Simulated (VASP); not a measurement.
# Si15C15O (a cell with a defect) in VASP: notebook

Runs on Si15C15O (a cell with a defect). Level: PBE. Tasks: single point.

Everything below comes from runs of VASP 6.6.1. Logs are shortened: lines on timing, memory, paths and dates and some standing lists are left out, and cuts for length are marked.

### Step 1. The cell of the first run

The cell holds a defect, 31 atoms: a = 7.586 Å, b = 7.586 Å, c = 7.586 Å, α = 109.47°, β = 109.47°, γ = 109.47°.

### Step 2. Single point, PBE

INCAR

```
PREC = Accurate
ENCUT = 520
EDIFF = 1E-6
ISMEAR = -1
SIGMA = 0.01
LREAL = Auto
LASPH = True
NELM = 120
ALGO = Normal
ISIF = 2
LWAVE = False
LCHARG = False
GGA = PE
NELECT = 127.0
NBANDS = 84
GGA_COMPAT = False
```

KPOINTS

```
Automatic mesh
0
Gamma
  1 1 1
  0.25 0.25 0.25
```

POSCAR

```
Si15C15O
1.0
   -4.3797050000      4.3797050000     -4.3797050000
    4.3797050000      4.3797050000      4.3797050000
    4.3797050000     -4.3797050000     -4.3797050000
Si O C
15 1 15
Direct
   -0.0021380536     -0.0012628720      0.7429397834
    0.0067967778      0.2524823248      0.5007326036
    0.0069202863      0.5016926218      0.2515489701
   -0.0020149669      0.7438027148     -0.0021185949
    0.2516261300      0.0076338910      0.5007505181
    0.2516011172      0.5016502726      0.0068953022
    0.2504353657      0.7509677126      0.7500876234
    0.5008142507      0.0076832795      0.2515675051
    0.5007782930      0.2524649295      0.0068183778
    0.4959329221      0.4968061730      0.7474589165
    0.4957287621      0.7481566407      0.4956877985
    0.7429165768     -0.0011924429     -0.0021587852
    0.7501329538      0.2512988312      0.7500709940
    0.7474186522      0.4967085100      0.4957746762
    0.7501621424      0.7509889935      0.2504063117
   -0.0398717214     -0.0390529904     -0.0400748892
   -0.0013310943      0.2494657492      0.7546065307
    0.0044681969      0.5039746142      0.5030643839
   -0.0013264101      0.7555467106      0.2485432192
    0.2486103627     -0.0004843213      0.7546694123
    0.2514031325      0.2522104056      0.5244077317
    0.2513036750      0.5250304194      0.2513098838
    0.2486312435      0.7554887812     -0.0013826737
    0.5031315895      0.0052802576      0.5030868669
    0.5243428324      0.2521600571      0.2513409058
    0.5031288510      0.5039791643      0.0044537474
    0.5013836750      0.7519089702      0.7510054008
    0.7547149337     -0.0004865260      0.2485522683
    0.7546600439      0.2494762308     -0.0013930415
    0.7510670509      0.5022596416      0.7510017343
    0.7510319440      0.7518799024      0.5012952814
```

Potentials or basis: VASP PAW PBE potentials, release 64 (Si, O, C).

Started as:

```
> cat potpaw_PBE.64/Si/POTCAR potpaw_PBE.64/O/POTCAR potpaw_PBE.64/C/POTCAR > POTCAR
> mpirun -np 1 vasp_std > vasp.out
```

OUTCAR:

```text
PREC = Accurate
   ENCUT = 520
   EDIFF = 1E-6
   ISMEAR = -1
   LREAL = Auto
   LASPH = True
   NELM = 120
   ISIF = 2
   GGA = PE
   NELECT = 127.0

 ion  position               nearest neighbor table
   1  0.998  0.999  0.743-  16 1.86  31 1.86  17 1.87  20 1.87  15 3.05   2 3.07   5 3.07  13 3.10
                             7 3.10  14 3.11  11 3.11   6 3.12   9 3.12
   2  0.007  0.252  0.501-  21 1.80  18 1.91  28 1.91  17 1.95  10 3.03   5 3.03   1 3.07   3 3.09
                             7 3.09  15 3.11  12 3.12  14 3.12  13 3.13   8 3.13   6 3.14
   3  0.007  0.502  0.252-  22 1.80  18 1.91  29 1.92  19 1.95  11 3.03   6 3.03   4 3.07   2 3.09
                             7 3.09  13 3.11  12 3.12  14 3.12   5 3.13  15 3.13   9 3.14
   4  0.998  0.744  0.998-  16 1.86  30 1.86  23 1.87  19 1.87  13 3.05   6 3.07   3 3.07   7 3.10
                            15 3.10  10 3.11  14 3.11   8 3.12   5 3.12
   5  0.252  0.008  0.501-  21 1.80  24 1.91  19 1.91  20 1.96  10 3.03   2 3.03   1 3.07   8 3.09
                            13 3.09  15 3.11   4 3.12  11 3.12   7 3.13   3 3.13   9 3.14
   6  0.252  0.502  0.007-  22 1.80  26 1.91  17 1.92  23 1.95  11 3.03   3 3.03   4 3.07   9 3.09
                            15 3.09  13 3.11   1 3.12  10 3.12   8 3.13   7 3.13   2 3.14
   7  0.250  0.751  0.750-  18 1.87  23 1.88  20 1.88  27 1.90  12 3.05   2 3.09   3 3.09  10 3.09
                            11 3.10   4 3.10   1 3.10   8 3.11   9 3.11  14 3.12   5 3.13   6 3.13
   8  0.501  0.008  0.252-  25 1.80  24 1.91  23 1.92  28 1.96  14 3.03   9 3.03  12 3.07   5 3.09
                            13 3.09   7 3.11   4 3.12  11 3.12  15 3.13   2 3.13   6 3.13
   9  0.501  0.252  0.007-  25 1.80  26 1.91  20 1.91  29 1.95  14 3.03   8 3.03  12 3.07   6 3.09
[... 15 lines left out ...]
  18  0.004  0.504  0.503-   7 1.87   2 1.91   3 1.91  14 1.91
  19  0.999  0.756  0.249-   4 1.87  15 1.88   5 1.91   3 1.95
  20  0.249  1.000  0.755-   1 1.87   7 1.88   9 1.91   5 1.96
  21  0.251  0.252  0.524-   5 1.80   2 1.80  10 1.81
  22  0.251  0.525  0.251-   3 1.80   6 1.80  11 1.81
  23  0.249  0.755  0.999-   4 1.87   7 1.88   8 1.92   6 1.95
  24  0.503  0.005  0.503-  13 1.87   5 1.91   8 1.91  11 1.91
  25  0.524  0.252  0.251-   8 1.80   9 1.80  14 1.81
  26  0.503  0.504  0.004-  15 1.87   9 1.91   6 1.91  10 1.91
  27  0.501  0.752  0.751-  12 1.86   7 1.90  10 1.91  11 1.91
  28  0.755  1.000  0.249-  12 1.87  15 1.88   2 1.91   8 1.96
  29  0.755  0.249  0.999-  12 1.87  13 1.88   3 1.92   9 1.95
  30  0.751  0.502  0.751-   4 1.86  13 1.90  10 1.91  14 1.91
  31  0.751  0.752  0.501-   1 1.86  15 1.90  14 1.91  11 1.91

  LATTYP: Found a body centered cubic cell.
 ALAT       =     8.7594100000

  Lattice vectors:

 A1 = (  -4.3797050000,   4.3797050000,  -4.3797050000)
 A2 = (   4.3797050000,   4.3797050000,   4.3797050000)
 A3 = (   4.3797050000,  -4.3797050000,  -4.3797050000)

Analysis of symmetry for initial positions (statically):
=====================================================================
 Subroutine PRICEL returns:
 Original cell was already a primitive cell.

 Routine SETGRP: Setting up the symmetry group for a
 body centered cubic supercell.

 Subroutine GETGRP returns: Found  1 space group operations
 (whereof  1 operations were pure point group operations)
 out of a pool of 48 trial point group operations.

The static configuration has the point symmetry C_1 .

Analysis of symmetry for dynamics (positions and initial velocities):
=====================================================================
 Subroutine PRICEL returns:
 Original cell was already a primitive cell.

 Routine SETGRP: Setting up the symmetry group for a
 body centered cubic supercell.

 Subroutine GETGRP returns: Found  1 space group operations
 (whereof  1 operations were pure point group operations)
 out of a pool of 48 trial point group operations.

The dynamic configuration has the point symmetry C_1 .

 Subroutine INISYM returns: Found  1 space group operations
 (whereof  1 operations are pure point group operations),
 and found     1 'primitive' translations

----------------------------------------------------------------------------------------

                                     Primitive cell

  volume of cell :     336.0428

  direct lattice vectors                    reciprocal lattice vectors
    -4.379705000  4.379705000 -4.379705000     0.000000000  0.114162940 -0.114162940
     4.379705000  4.379705000  4.379705000     0.114162940  0.114162940  0.000000000
     4.379705000 -4.379705000 -4.379705000     0.114162940  0.000000000 -0.114162940

  length of vectors
     7.585871582  7.585871582  7.585871582     0.161450778  0.161450778  0.161450778

  position of ions in fractional coordinates (direct lattice)
     0.997861946  0.998737128  0.742939783
     0.006796778  0.252482325  0.500732604
     0.006920286  0.501692622  0.251548970
     0.997985033  0.743802715  0.997881405
     0.251626130  0.007633891  0.500750518
     0.251601117  0.501650273  0.006895302
[... 23 lines left out ...]
     0.751067051  0.502259642  0.751001734
     0.751031944  0.751879902  0.501295281

  ion indices of the primitive-cell ions
   primitive index   ion index
                 1           1
                 2           2
                 3           3
                 4           4
                 5           5
                 6           6
[... 23 lines left out ...]
                30          30
                31          31

----------------------------------------------------------------------------------------

 KPOINTS: Automatic mesh

Automatic generation of k-mesh.
 Grid dimensions read from file:
 generate k-points for:    1    1    1

 Generating k-lattice:

  Cartesian coordinates                     Fractional coordinates (reciprocal lattice)
     0.000000000  0.114162940 -0.114162940     1.000000000  0.000000000  0.000000000
     0.114162940  0.114162940  0.000000000     0.000000000  1.000000000  0.000000000
     0.114162940  0.000000000 -0.114162940     0.000000000  0.000000000  1.000000000

  Length of vectors
     0.161450778  0.161450778  0.161450778

  Shift w.r.t. Gamma in fractional coordinates (k-lattice)
     0.250000000  0.250000000  0.250000000

 Subroutine IBZKPT returns following result:
 ===========================================

 Found      1 irreducible k-points:

 Following reciprocal coordinates:
            Coordinates               Weight
  0.250000  0.250000  0.250000      2.000000
   k-points           NKPTS =      1   k-points in BZ     NKDIM =      1   number of bands    NBANDS=     84
   number of dos      NEDOS =    301   number of ions     NIONS =     31
   total plane-waves  NPLWV = 175616
   dimension x,y,z NGX =    56 NGY =   56 NGZ =   56
   dimension x,y,z NGXF=   112 NGYF=  112 NGZF=  112
   ions per type =              15   1  15
   NGX,Y,Z   is equivalent  to a cutoff of  12.27, 12.27, 12.27 a.u.
   NGXF,Y,Z  is equivalent  to a cutoff of  24.55, 24.55, 24.55 a.u.
 SYSTEM =  unknown system
   PREC   = accura    normal or accurate (medium, high low for compatibility)
   ISTART =      0    job   : 0-new  1-cont  2-samecut
   ICHARG =      2    charge: 1-file 2-atom 10-const
   ISPIN  =      1    spin polarized calculation?
   LNONCOLLINEAR =      F non collinear calculations
   LSORBIT =      F    spin-orbit coupling
   LASPH  =      T    aspherical Exc in radial PAW
   ENCUT  =  520.0 eV  38.22 Ry    6.18 a.u.  14.10 14.10 14.10*2*pi/ulx,y,z
   NELM   =    120;   NELMIN=  2; NELMDL= -5     # of ELM steps
   EDIFF  = 0.1E-05   stopping-criterion for ELM
   LREAL  =      T    real-space projection
   EDIFFG = 0.1E-04   stopping-criterion for IOM
   NSW    =      0    number of steps for IOM
   IBRION =     -1    ionic relax: 0-MD 1-quasi-New 2-CG
   NFREE  =      0    steps in history (QN), initial steepest desc. (CG)
   ISIF   =      2    stress and relaxation
   ISYM   =      2    0-nonsym 1-usesym 2-fastsym
   POTIM  = 0.5000    time-step for ionic-motion
   TEBEG  =    0.0;   TEEND  =   0.0 temperature during run
   PSTRESS=    0.0 pullay stress
   NELECT =     127.0000    total number of electrons
   NUPDOWN=      -1.0000    fix difference up-down
   EMIN   =  10.00;   EMAX   =-10.00  energy-range for DOS
   EFERMI =   0.00;   METHOD = LEGACY
   ISMEAR =    -1;   SIGMA  =   0.01  broadening in eV -4-tet -1-fermi 0-gaus
   EFERMI_NEDOS =   21; number of points for ismear=-14 and -15
   IALGO  =     38    algorithm
   IMIX   =      4    mixing-type and parameters
     AMIX     =   0.40;   BMIX     =  1.00
     AMIX_MAG =   1.60;   BMIX_MAG =  1.00
  volume/ion in A,a.u.               =      10.84        73.15
  Fermi-wavevector in a.u.,A,eV,Ry     =   1.183617  2.236712 19.061073  1.400949
  Thomas-Fermi vector in A             =   2.319848
   LORBIT       =      0    0 simple, 1 ext, 2 COOP (PROOUT), +10 PAW based schemes
   GGA     = PE    functional components
   LHFCALC =     F    Hartree Fock is set to
   AEXX    =    0.0000 exact exchange contribution
   IVDW    =     0    specifies the selected vdW correction
   LEPSILON=     F    determine dielectric tensor
   LRPA    =     F    only Hartree local field effects (RPA)
 non-spin polarized calculation
  energy-cutoff  :      520.00
  volume of cell :      336.04
 maximum number of plane-waves:      9024
 NGX is ok and might be reduce to    56
   NGX = 29   NGY = 29   NGZ = 29

 number of electron     126.9999998 magnetization

 Free energy of the ion-electron system (eV)
  ---------------------------------------------------
  ext. energy  EPLUGINS =         0.00000000
  ---------------------------------------------------
  free energy    TOTEN  =      -218.94105843 eV

  energy without entropy =     -218.91856550  energy(sigma->0) =     -218.92981197

 E-fermi :   8.4605     XC(G=0): -11.0750

 val. band max:        8.4496113145   @ k =   0.2500   0.2500   0.2500
 cond. band min:       9.9701785695   @ k =   0.2500   0.2500   0.2500
 fundamental gap:      1.5205672550
 Fermi energy:         8.4604856712

 k-point     1 :       0.2500    0.2500    0.2500
  band No.  band energies     occupation
      1     -13.2568      2.00000
      2      -6.8512      2.00000
      3      -6.8506      2.00000
      4      -6.6647      2.00000
      5      -5.9634      2.00000
      6      -4.3833      2.00000
[... 67 lines left out ...]
     74      11.8854      0.00000
     75      11.8857      0.00000
 [bands above 75 left out]

------------------------ aborting loop because EDIFF is reached ----------------------------------------

  FORCE on cell =-STRESS in cart. coord.  units (eV):
  Direction    XX          YY          ZZ          XY          YZ          ZX
  --------------------------------------------------------------------------------------
  -------------------------------------------------------------------------------------
  Total       12.0855250     12.0624421     12.0933910      1.8653807     -1.8600045     -1.8602829
  in kB       57.6210989     57.5110447     57.6586021      8.8937209     -8.8680884     -8.8694159
  external PRESSURE =      57.5969152 kB  Pullay stress =       0.0000000 kB

 VOLUME and BASIS-vectors are now :
 -----------------------------------------------------------------------------
  energy-cutoff  :      520.00
  volume of cell :      336.04
      direct lattice vectors                 reciprocal lattice vectors
    -4.379705000  4.379705000 -4.379705000     0.000000000  0.114162940 -0.114162940
     4.379705000  4.379705000  4.379705000     0.114162940  0.114162940  0.000000000
     4.379705000 -4.379705000 -4.379705000     0.114162940  0.000000000 -0.114162940

 POSITION                                       TOTAL-FORCE (eV/Angst)
 -----------------------------------------------------------------------------------
      3.25769      5.49066     -3.25002        -0.010082      0.020138      0.004155
      3.26909     -1.05750     -1.11703        -0.007249      0.002467     -0.020094
      3.26867      1.12586      1.06525         0.005070     -0.008547      0.004989
      3.25718      3.25809     -5.48367        -0.002805     -0.004181     -0.007086
      1.12453     -1.05766     -3.26175         0.016800      0.002283      0.001349
      1.12534      3.26882      1.06494        -0.005234      0.005178      0.005187
[... 23 lines left out ...]
      2.19946      2.20004     -4.37887         0.004924      0.006214      0.000631
      2.19924      4.38679     -2.19181         0.011703      0.003905     -0.000975
 -----------------------------------------------------------------------------------
    total drift:                               -0.012440     -0.009732      0.034873

  FREE ENERGIE OF THE ION-ELECTRON SYSTEM (eV)
  ---------------------------------------------------
  free  energy   TOTEN  =      -218.9410584328 eV

  energy  without entropy=     -218.9185654981  energy(sigma->0) =     -218.92981197
```

Wall time 2.4 min (1 thread of Intel Xeon 8481C, shared host); peak memory 0.4 GiB.

What came out:

```yaml
Free_energy: -218.9411 eV
Largest_force: 0.023 eV/Å
```

Forces in eV/Å, atoms in the order of the input:
```
Si  -0.010  0.020  0.004
Si  -0.007  0.002 -0.020
Si   0.005 -0.009  0.005
Si  -0.003 -0.004 -0.007
Si   0.017  0.002  0.001
Si  -0.005  0.005  0.005
Si   0.002  0.002 -0.001
Si  -0.003  0.002 -0.004
Si  -0.004  0.000 -0.009
Si  -0.007 -0.012  0.001
Si   0.004  0.007 -0.014
Si   0.009 -0.005 -0.002
Si   0.001  0.000 -0.001
Si   0.000 -0.002 -0.005
Si   0.002  0.000  0.002
O    0.003 -0.013  0.002
C   -0.004  0.013  0.009
C   -0.001 -0.011  0.012
C   -0.003 -0.009 -0.012
C   -0.016  0.014  0.007
C   -0.004  0.007  0.010
C   -0.008  0.001 -0.010
C   -0.006 -0.003 -0.011
C   -0.014 -0.010 -0.001
C    0.008 -0.003  0.013
C   -0.011 -0.003  0.009
C    0.004  0.012 -0.001
C    0.016 -0.013  0.007
C    0.017 -0.004  0.010
C    0.005  0.006  0.001
C    0.012  0.004 -0.001
```

Caveat: the k points lie up to 1.01 Å⁻¹ apart, too coarse for converged energies and pressures of a metal; the cell carries a net charge on a neutralising background, which shifts energy and pressure; the cell is charged against a uniform background, so pressure and absolute levels hang on convention; an odd number of electrons without spin polarisation forces a metal; a magnetic or distorted state may lie lower.

### Step 3. Single point, PBE

INCAR

```
SYSTEM = Si15C15O
ALGO = Normal
EDIFF = 1E-6
ENCUT = 520
GGA = PE
GGA_COMPAT = .FALSE.
ISIF = 2
ISMEAR = -1
LASPH = .TRUE.
LCHARG = .FALSE.
LREAL = Auto
LWAVE = .FALSE.
NBANDS = 84
NELECT = 125.0
NELM = 120
PREC = Accurate
SIGMA = 0.01
```

KPOINTS is that of step 2.

POSCAR

```
Si15C15O
1.0
   -4.3797050000      4.3797050000     -4.3797050000
    4.3797050000      4.3797050000      4.3797050000
    4.3797050000     -4.3797050000     -4.3797050000
Si O C
15 1 15
Direct
   -0.0027394856     -0.0032732690      0.7424691250
    0.0004060276      0.2502971649      0.4976141138
    0.0004543774      0.4982733362      0.2496688686
   -0.0027444615      0.7431223454     -0.0038985878
    0.2508246309     -0.0001503834      0.4976401043
    0.2508274150      0.4982778945     -0.0007194683
    0.2506990562      0.7490357505      0.7484327166
    0.4987933732     -0.0001376086      0.2496732381
    0.4988059035      0.2503070049     -0.0007394894
    0.5021030859      0.5015772044      0.7499189157
    0.5020666980      0.7505151383      0.5009257266
    0.7436546967     -0.0032622152     -0.0038820156
    0.7495674543      0.2501443036      0.7484166295
    0.7510754036      0.5015537572      0.5009303442
    0.7495963362      0.7490546750      0.2495317910
   -0.0377317481     -0.0382960745     -0.0388826373
   -0.0007235745      0.2475451482      0.7532794243
    0.0028432387      0.5011971371      0.5005637489
   -0.0007292904      0.7539093377      0.2469157499
    0.2480829312     -0.0012582508      0.7532890059
    0.2521951185      0.2516420685      0.5281323623
    0.2522015620      0.5287064487      0.2510320531
    0.2480668749      0.7538937385     -0.0018825177
    0.5017188630      0.0022852619      0.5005683108
    0.5292623424      0.2516480110      0.2510361833
    0.5017184187      0.5011926135      0.0016767507
    0.5016670039      0.7506102763      0.7499880043
    0.7544314412     -0.0012660344      0.2469211918
    0.7544421366      0.2475436487     -0.0018794850
    0.7511236984      0.5011101903      0.7499587131
    0.7511237772      0.7505875309      0.5004863200
```

Potentials or basis: VASP PAW PBE potentials, release 64 (Si, O, C).

Started as:

```
> cat potpaw_PBE.64/Si/POTCAR potpaw_PBE.64/O/POTCAR potpaw_PBE.64/C/POTCAR > POTCAR
> mpirun -np 1 vasp_std > vasp.out
```

Run time: 76 s. Hardware: 1 thread of Intel Xeon (Emerald Rapids), shared host; peak memory 0.41 GiB.

The run converged. Its results:

```yaml
Free_energy: -235.5067 eV
Largest_force: 0.021 eV/Å
```

Forces on the atoms (eV/Å):
```
Si  -0.006  0.017  0.006
Si   0.001 -0.002 -0.008
Si   0.000  0.001  0.000
Si  -0.007 -0.008 -0.018
Si   0.008  0.001  0.004
Si   0.005 -0.003 -0.001
Si   0.010 -0.001  0.003
Si   0.003  0.001  0.004
Si   0.003 -0.004 -0.001
Si  -0.004 -0.015  0.003
Si  -0.006 -0.002  0.010
Si   0.016 -0.006  0.005
Si  -0.002  0.000 -0.005
Si  -0.006 -0.002  0.003
Si  -0.002 -0.001  0.002
O    0.001  0.001  0.003
C    0.004  0.007  0.014
C    0.004 -0.008  0.005
C    0.001 -0.012 -0.010
C   -0.012  0.007  0.001
C    0.002  0.004 -0.002
C    0.004  0.000 -0.005
C   -0.013  0.000 -0.007
C   -0.005 -0.004 -0.002
C    0.000  0.002 -0.004
C    0.004  0.010 -0.009
C   -0.015  0.012 -0.005
C    0.006 -0.011  0.001
C    0.004  0.000  0.011
C    0.000  0.017  0.008
C    0.000  0.000 -0.007
```

Levels at points of the mesh, in eV from the Fermi level:
| k point | band 59 | band 60 | band 61 | band 62 | band 63 | band 64 | band 65 | band 66 |
| --- | --- | --- | --- | --- | --- | --- | --- | --- |
| (0.25, 0.25, 0.25) | -1.48 | -1.48 | -1.41 | -1.14 | 0.01 | 0.01 | 2.02 | 2.87 |

Caveat: the k points lie up to 1.01 Å⁻¹ apart, too coarse for converged energies and pressures of a metal; the cell carries a net charge on a neutralising background, which shifts energy and pressure; the cell is charged against a uniform background, so pressure and absolute levels hang on convention; an odd number of electrons without spin polarisation forces a metal; a magnetic or distorted state may lie lower.

(Part 1 of 2 ends here.)
